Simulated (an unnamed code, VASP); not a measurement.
# HfN: VASP beside the unnamed code

Aim: how closely do two programs agree when they are given the same cell, functional and k mesh? The cell is taken from a series of runs on this material, whose earlier steps may have relaxed, scaled, displaced or heated it; both programs get it as it stands.

Program: the unnamed code. Level of theory: plane waves, with VASP 6.6.1 beside it; PBEsol. Results are calculated unless marked as measured.

## (1) Starting point

The structure is tetragonal, space group I4/mmm (No. 139). The conventional cell has a = 3.179 Å, b = 3.179 Å, c = 4.547 Å, α = 90.00°, β = 90.00°, γ = 90.00°. N has 6 Hf at 2.25 to 2.27 Å nearest. Hf has 6 N at 2.25 to 2.27 Å nearest. Farther neighbours and most contacts between anions are not listed.

## (2) VASP: zone-centre phonons, PBEsol

Second derivatives magnify differences that forces hide, and they need a tight electronic threshold.

Lines of VASP's logs that name or quote its potential files are left out.

Input file INCAR:

```
SYSTEM = HfN
PREC = Accurate
ENCUT = 600
EDIFF = 1E-08
NELM = 120
ISMEAR = 1
SIGMA = 0.2
LREAL = .FALSE.
ALGO = Normal
GGA = PS
NBANDS = 13
LASPH = .TRUE.
LORBIT = 11
LWAVE = .FALSE.
LCHARG = .FALSE.
ISIF = 2
IBRION = 8
GGA_COMPAT = .FALSE.
KPAR = 2
```

Input file POSCAR:

```
HfN
1.0
    0.0000000000      2.2476745421      2.2733226400
    2.2476745421      0.0000000000      2.2733226400
    2.2476745421      2.2476745421      0.0000000000
N Hf
1 1
Direct
    0.5000000000      0.5000000000      0.5000000000
    0.0000000000      0.0000000000      0.0000000000
```

Input file KPOINTS:

```
Automatic mesh
0
Gamma
16 16 16
0 0 0
```

PAW data sets: N and Hf_pv (PBE family, release 64).

Started as:

```sh
$ mpirun -np 2 vasp_std
```

Numbers of over 12 decimals in the logs are rounded to 6 here.

Output:

```text
[banner, memory and clock lines left out]
running    2 mpi-ranks, on    1 nodes
 distrk:  each k-point on    1 cores,    2 groups
 distr:  one band on    1 cores,    1 groups

 POSCAR found type information on POSCAR N Hf
 POSCAR found :  2 types and       2 ions
|                                                                             |
|               ----> ADVICE to this user running VASP <----                  |
|                                                                             |
|     You enforced a specific xc type in the INCAR file but a different       |
|     [... a line on the potential file left out ...]
|     I HOPE YOU KNOW WHAT YOU ARE DOING!                                     |
|                                                                             |

 LDA part: xc-table for (Slater+PW92), standard interpolation
 POSCAR, INCAR and KPOINTS ok, starting setup
 FFT: planning ... GRIDC
 FFT: planning ... GRID_SOFT
 FFT: planning ... GRID
 WAVECAR not read
 entering main loop
       N       E                     dE             d eps       ncg     rms          rms(c)
DAV:   1     0.420718151602E+02    0.42072E+02   -0.86631E+03  9079   0.122E+03
DAV:   2    -0.232773240706E+02   -0.65349E+02   -0.61167E+02 11905   0.267E+02
DAV:   3    -0.257050727990E+02   -0.24277E+01   -0.24111E+01 11106   0.433E+01
DAV:   4    -0.257174175937E+02   -0.12345E-01   -0.12339E-01 10148   0.343E+00
DAV:   5    -0.257175123347E+02   -0.94741E-04   -0.94738E-04 11014   0.263E-01    0.506E+01
DAV:   6    -0.230967338149E+02    0.26208E+01   -0.83176E+00 10836   0.232E+01    0.418E+01
DAV:   7    -0.230189244337E+02    0.77809E-01   -0.51655E-01 10055   0.643E+00    0.259E+01
DAV:   8    -0.229966359919E+02    0.22288E-01   -0.11666E-01 10904   0.307E+00    0.590E+00
DAV:   9    -0.229896194627E+02    0.70165E-02   -0.26846E-02 10637   0.130E+00    0.207E+00
DAV:  10    -0.229892637772E+02    0.35569E-03   -0.23081E-03 11068   0.441E-01    0.411E-01
DAV:  11    -0.229892127015E+02    0.51076E-04   -0.15855E-04 10553   0.129E-01    0.529E-02
DAV:  12    -0.229892122171E+02    0.48444E-06   -0.11649E-05 11422   0.301E-02    0.923E-03
DAV:  13    -0.229892119353E+02    0.28176E-06   -0.25972E-07 10861   0.522E-03    0.831E-03
DAV:  14    -0.229892118807E+02    0.54601E-07   -0.30373E-08 11074   0.159E-03    0.622E-03
DAV:  15    -0.229892119035E+02   -0.22786E-07   -0.12196E-08  6145   0.111E-03    0.600E-04
DAV:  16    -0.229892119059E+02   -0.24340E-08   -0.19673E-09  4622   0.523E-04
   1 F= -.22989212E+02 E0= -.22989238E+02  d E =0.778414E-04
 Linear response reoptimize wavefunctions to high precision
DAV:   1    -0.229892119049E+02    0.10627E-08   -0.13367E-10  5612   0.124E-04
DAV:   2    -0.229892119049E+02    0.59117E-11   -0.16722E-11  4612   0.465E-05
 Linear response DOF=           4
 Linear response progress:
  Degree of freedom:   1/  4
       N       E                     dE             d eps       ncg     rms          rms(c)
RMM:   1    -0.232531807286E+00   -0.23253E+00    0.16045E-01 35629   0.297E+00
RMM:   2    -0.229887919205E+00    0.26439E-02   -0.36397E-03 25441   0.459E-01    0.621E-01
RMM:   3    -0.230777146036E+00   -0.88923E-03   -0.51177E-04 23109   0.144E-01    0.346E-01
RMM:   4    -0.232199894241E+00   -0.14227E-02   -0.39571E-04 23049   0.128E-01    0.464E-02
RMM:   5    -0.232152734390E+00    0.47160E-04   -0.13526E-05 27327   0.288E-02    0.183E-02
RMM:   6    -0.232116802359E+00    0.35932E-04   -0.79996E-07 27208   0.562E-03    0.122E-02
RMM:   7    -0.232107176786E+00    0.96256E-05   -0.72165E-08 27349   0.188E-03    0.551E-03
RMM:   8    -0.232106875154E+00    0.30163E-06   -0.13818E-08 29252   0.441E-04    0.117E-03
RMM:   9    -0.232107971135E+00   -0.10960E-05    0.35519E-09 28653   0.135E-04    0.917E-05
RMM:  10    -0.232107900498E+00    0.70637E-07    0.34191E-09 29725   0.241E-05    0.645E-05
RMM:  11    -0.232107836630E+00    0.63868E-07   -0.60060E-09 29031   0.664E-06    0.916E-06
RMM:  12    -0.232107839575E+00   -0.29452E-08   -0.61867E-09 24371   0.208E-06    0.514E-06
 first order change of Fermi-energy   0.14822E-03
 force on displaced ion       1 direction 1 : -12.316   0.000   0.000
 Linear response progress:
  Degree of freedom:   2/  4
       N       E                     dE             d eps       ncg     rms          rms(c)
RMM:   1    -0.231200346525E+00   -0.23120E+00    0.16241E-01 19860   0.294E+00
RMM:   2    -0.229162210449E+00    0.20381E-02   -0.33873E-03 14305   0.446E-01    0.553E-01
RMM:   3    -0.230036009786E+00   -0.87380E-03   -0.49280E-04 12918   0.141E-01    0.308E-01
RMM:   4    -0.231413874451E+00   -0.13779E-02   -0.38264E-04 12884   0.125E-01    0.441E-02
RMM:   5    -0.231367792168E+00    0.46082E-04   -0.13382E-05 15291   0.284E-02    0.169E-02
RMM:   6    -0.231334572048E+00    0.33220E-04   -0.70805E-07 15172   0.529E-03    0.115E-02
RMM:   7    -0.231325063648E+00    0.95084E-05   -0.76463E-08 15306   0.175E-03    0.538E-03
RMM:   8    -0.231325571179E+00   -0.50753E-06   -0.82020E-09 16208   0.483E-04    0.831E-04
RMM:   9    -0.231326436903E+00   -0.86572E-06   -0.20785E-09 16007   0.115E-04    0.146E-04
RMM:  10    -0.231326352668E+00    0.84235E-07    0.32901E-09 17023   0.228E-05    0.571E-05
RMM:  11    -0.231326306724E+00    0.45944E-07   -0.46275E-09 16036   0.567E-06    0.983E-06
RMM:  12    -0.231326309739E+00   -0.30143E-08   -0.17915E-09 13337   0.223E-06    0.611E-06
 first order change of Fermi-energy   0.21292E-03
 force on displaced ion       1 direction 3 :   0.000   0.000 -10.730
 Linear response progress:
  Degree of freedom:   3/  4
       N       E                     dE             d eps       ncg     rms          rms(c)
RMM:   1    -0.209028451797E+00   -0.20903E+00    0.34939E+00 18572   0.115E+01
RMM:   2    -0.206077811582E+00    0.29506E-02   -0.26905E-02 24687   0.124E+00    0.614E-01
RMM:   3    -0.205479333279E+00    0.59848E-03   -0.68380E-04 30018   0.142E-01    0.333E-01
RMM:   4    -0.204927534670E+00    0.55180E-03   -0.78995E-05 32506   0.622E-02    0.142E-01
RMM:   5    -0.204641491666E+00    0.28604E-03   -0.13920E-05 34053   0.270E-02    0.150E-02
RMM:   6    -0.204654969022E+00   -0.13477E-04   -0.29205E-06 32298   0.107E-02    0.108E-02
RMM:   7    -0.204654171916E+00    0.79711E-06    0.40616E-06 35086   0.229E-03    0.811E-03
RMM:   8    -0.204652706217E+00    0.14657E-05   -0.28017E-07 35272   0.730E-04    0.131E-03
RMM:   9    -0.204652273214E+00    0.43300E-06   -0.16020E-06 36387   0.272E-04    0.227E-04
RMM:  10    -0.204652304044E+00   -0.30831E-07   -0.10605E-06 36728   0.948E-05    0.210E-05
RMM:  11    -0.204652312448E+00   -0.84041E-08   -0.56866E-07 36026   0.405E-05    0.279E-06
RMM:  12    -0.204652305543E+00    0.69058E-08   -0.29535E-07 33096   0.200E-05    0.120E-05
RMM:  13    -0.204652304569E+00    0.97354E-09   -0.15634E-07 26763   0.102E-05    0.189E-05
RMM:  14    -0.204652304787E+00   -0.21850E-09   -0.86871E-08 24268   0.593E-06    0.217E-06
 first order change of Fermi-energy  -0.99815E-04
 force on displaced ion       2 direction 1 : -12.319   0.000   0.000
 Linear response progress:
  Degree of freedom:   4/  4
       N       E                     dE             d eps       ncg     rms          rms(c)
RMM:   1    -0.209458639965E+00   -0.20946E+00    0.34309E+00 10585   0.114E+01
RMM:   2    -0.207099900956E+00    0.23587E-02   -0.26434E-02 13897   0.122E+00    0.554E-01
RMM:   3    -0.206563274056E+00    0.53663E-03   -0.65204E-04 16713   0.137E-01    0.296E-01
RMM:   4    -0.206065291019E+00    0.49798E-03   -0.65626E-05 18116   0.561E-02    0.134E-01
RMM:   5    -0.205774522896E+00    0.29077E-03   -0.12661E-05 18808   0.263E-02    0.130E-02
RMM:   6    -0.205785100362E+00   -0.10577E-04   -0.19698E-06 18114   0.950E-03    0.909E-03
RMM:   7    -0.205784432058E+00    0.66830E-06    0.44872E-06 19468   0.208E-03    0.691E-03
RMM:   8    -0.205782555495E+00    0.18766E-05    0.27807E-06 19495   0.683E-04    0.823E-04
RMM:   9    -0.205782092150E+00    0.46334E-06    0.70696E-07 20144   0.246E-04    0.147E-04
RMM:  10    -0.205782073046E+00    0.19104E-07    0.22460E-07 20412   0.887E-05    0.373E-05
RMM:  11    -0.205782072001E+00    0.10452E-08    0.22403E-07 20178   0.399E-05    0.901E-06
RMM:  12    -0.205782057221E+00    0.14780E-07    0.58246E-08 19073   0.204E-05    0.496E-06
RMM:  13    -0.205782054189E+00    0.30324E-08    0.27859E-08 15312   0.105E-05    0.164E-05
 first order change of Fermi-energy  -0.10485E-03
 force on displaced ion       2 direction 3 :   0.000   0.000 -10.726
 Linear response finished
```

OUTCAR, selected parts (step 2):

```text
ion  position               nearest neighbor table
   1  0.500  0.500  0.500-   2 2.25   2 2.25   2 2.25   2 2.25   2 2.27   2 2.27
   2  0.000  0.000  0.000-   1 2.25   1 2.25   1 2.25   1 2.25   1 2.27   1 2.27

  LATTYP: Found a body centered tetragonal cell.
 ALAT       =     3.1786918212
 C/A-ratio  =     1.4303510802

 Subroutine GETGRP returns: Found 16 space group operations
 (whereof 16 operations were pure point group operations)

The static configuration has the point symmetry D_4h.

 Found    349 irreducible k-points:

   k-points           NKPTS =    349   k-points in BZ     NKDIM =    349   number of bands    NBANDS=     13

   dimension x,y,z NGX =    28 NGY =   28 NGZ =   28
   dimension x,y,z NGXF=    56 NGYF=   56 NGZF=   56

   ENCUT  =  600.0 eV  44.10 Ry    6.64 a.u.   6.38  6.38  6.35*2*pi/ulx,y,z

   NELECT =      15.0000    total number of electrons

 k-points in reciprocal lattice and weights: Automatic mesh
   0.00000000  0.00000000  0.00000000       0.000
   0.06250000  0.00000000  0.00000000       0.002
   0.12500000  0.00000000  0.00000000       0.002
   0.18750000  0.00000000  0.00000000       0.002
   0.25000000  0.00000000  0.00000000       0.002
   0.31250000  0.00000000  0.00000000       0.002
   0.37500000  0.00000000  0.00000000       0.002
   0.43750000  0.00000000  0.00000000       0.002
   0.50000000  0.00000000  0.00000000       0.001
[...]
-0.31250000  0.18750000  0.50000000       0.001
  -0.25000000  0.25000000  0.50000000       0.000

 average (electrostatic) potential at core
       1 -61.6446       2 -34.4167

  Total       -0.3319477     -0.3319477     -1.1550378      0.0000000      0.0000000      0.0000000
  in kB      -23.1538041    -23.1538041    -80.5654507      0.0000000      0.0000000      0.0000000
  external PRESSURE =     -42.2910197 kB  Pullay stress =       0.0000000 kB

  energy-cutoff  :      600.00
  volume of cell :       22.97
      direct lattice vectors                 reciprocal lattice vectors
     0.000000000  2.247674542  2.273322640    -0.222452135  0.222452135  0.219942384
     2.247674542  0.000000000  2.273322640     0.222452135 -0.222452135  0.219942384
     2.247674542  2.247674542  0.000000000     0.222452135  0.222452135 -0.219942384

 POSITION                                       TOTAL-FORCE (eV/Angst)
 -----------------------------------------------------------------------------------
      2.24767      2.24767      2.27332        -0.000000      0.000000     -0.000000
      0.00000      0.00000      0.00000         0.000000     -0.000000      0.000000
 -----------------------------------------------------------------------------------
    total drift:                                0.000000      0.000000      0.000000

 Eigenvectors and eigenvalues of the dynamical matrix
 ----------------------------------------------------

   1 f  =   15.226632 THz    95.671750 2PiTHz  507.905773 cm-1    62.972262 meV
             X         Y         Z           dx          dy          dz
      2.247675  2.247675  2.273323     0.000000    0.962935    0.000000
      0.000000  0.000000  0.000000     0.000000   -0.269734    0.000000

   2 f  =   15.226632 THz    95.671750 2PiTHz  507.905773 cm-1    62.972262 meV
             X         Y         Z           dx          dy          dz
      2.247675  2.247675  2.273323     0.962935    0.000000    0.000000
      0.000000  0.000000  0.000000    -0.269734    0.000000    0.000000

   3 f  =   14.212053 THz    89.296962 2PiTHz  474.063055 cm-1    58.776301 meV
             X         Y         Z           dx          dy          dz
      2.247675  2.247675  2.273323     0.000000    0.000000    0.962959
      0.000000  0.000000  0.000000     0.000000    0.000000   -0.269648

   4 f/i=    0.000603 THz     0.003789 2PiTHz    0.020114 cm-1     0.002494 meV
             X         Y         Z           dx          dy          dz
      2.247675  2.247675  2.273323     0.000000   -0.269734    0.000000
      0.000000  0.000000  0.000000     0.000000   -0.962935    0.000000

   5 f/i=    0.000603 THz     0.003789 2PiTHz    0.020114 cm-1     0.002494 meV
             X         Y         Z           dx          dy          dz
      2.247675  2.247675  2.273323    -0.269734    0.000000    0.000000
      0.000000  0.000000  0.000000    -0.962935    0.000000    0.000000

   6 f/i=    0.000703 THz     0.004419 2PiTHz    0.023461 cm-1     0.002909 meV
             X         Y         Z           dx          dy          dz
      2.247675  2.247675  2.273323     0.000000    0.000000   -0.269648
      0.000000  0.000000  0.000000     0.000000    0.000000   -0.962959

 ELASTIC MODULI CONTR FROM IONIC RELAXATION (kBar)
 Direction    XX          YY          ZZ          XY          YZ          ZX
 --------------------------------------------------------------------------------
 XX           0.0000      0.0000      0.0000      0.0000      0.0000      0.0000
 YY           0.0000      0.0000      0.0000      0.0000      0.0000      0.0000
 ZZ           0.0000      0.0000      0.0000      0.0000      0.0000      0.0000
 XY           0.0000      0.0000      0.0000      0.0000      0.0000      0.0000
 YZ           0.0000      0.0000      0.0000      0.0000      0.0000      0.0000
 ZX           0.0000      0.0000      0.0000      0.0000      0.0000      0.0000
 --------------------------------------------------------------------------------
```

Harder data sets than Hf_pv exist (the GW ones), and pressures, volumes and forces can shift noticeably with them.

[end of part 1 of 2]

[Lines on the potential files, build, host, timing and source positions are cut from VASP's logs without a mark.]

[Logs are printed without paths, hosts, clocks, repeated set-up lines and the standing remarks that a program may print on its own settings, such as how far it seeks lower states.]

[Hosts, paths, dates, database ids (printed as entryN), source tags and the programs' standing remarks are cut or masked in the printed files.]

[VASP runs that did not converge can be left out without a line of their own.]
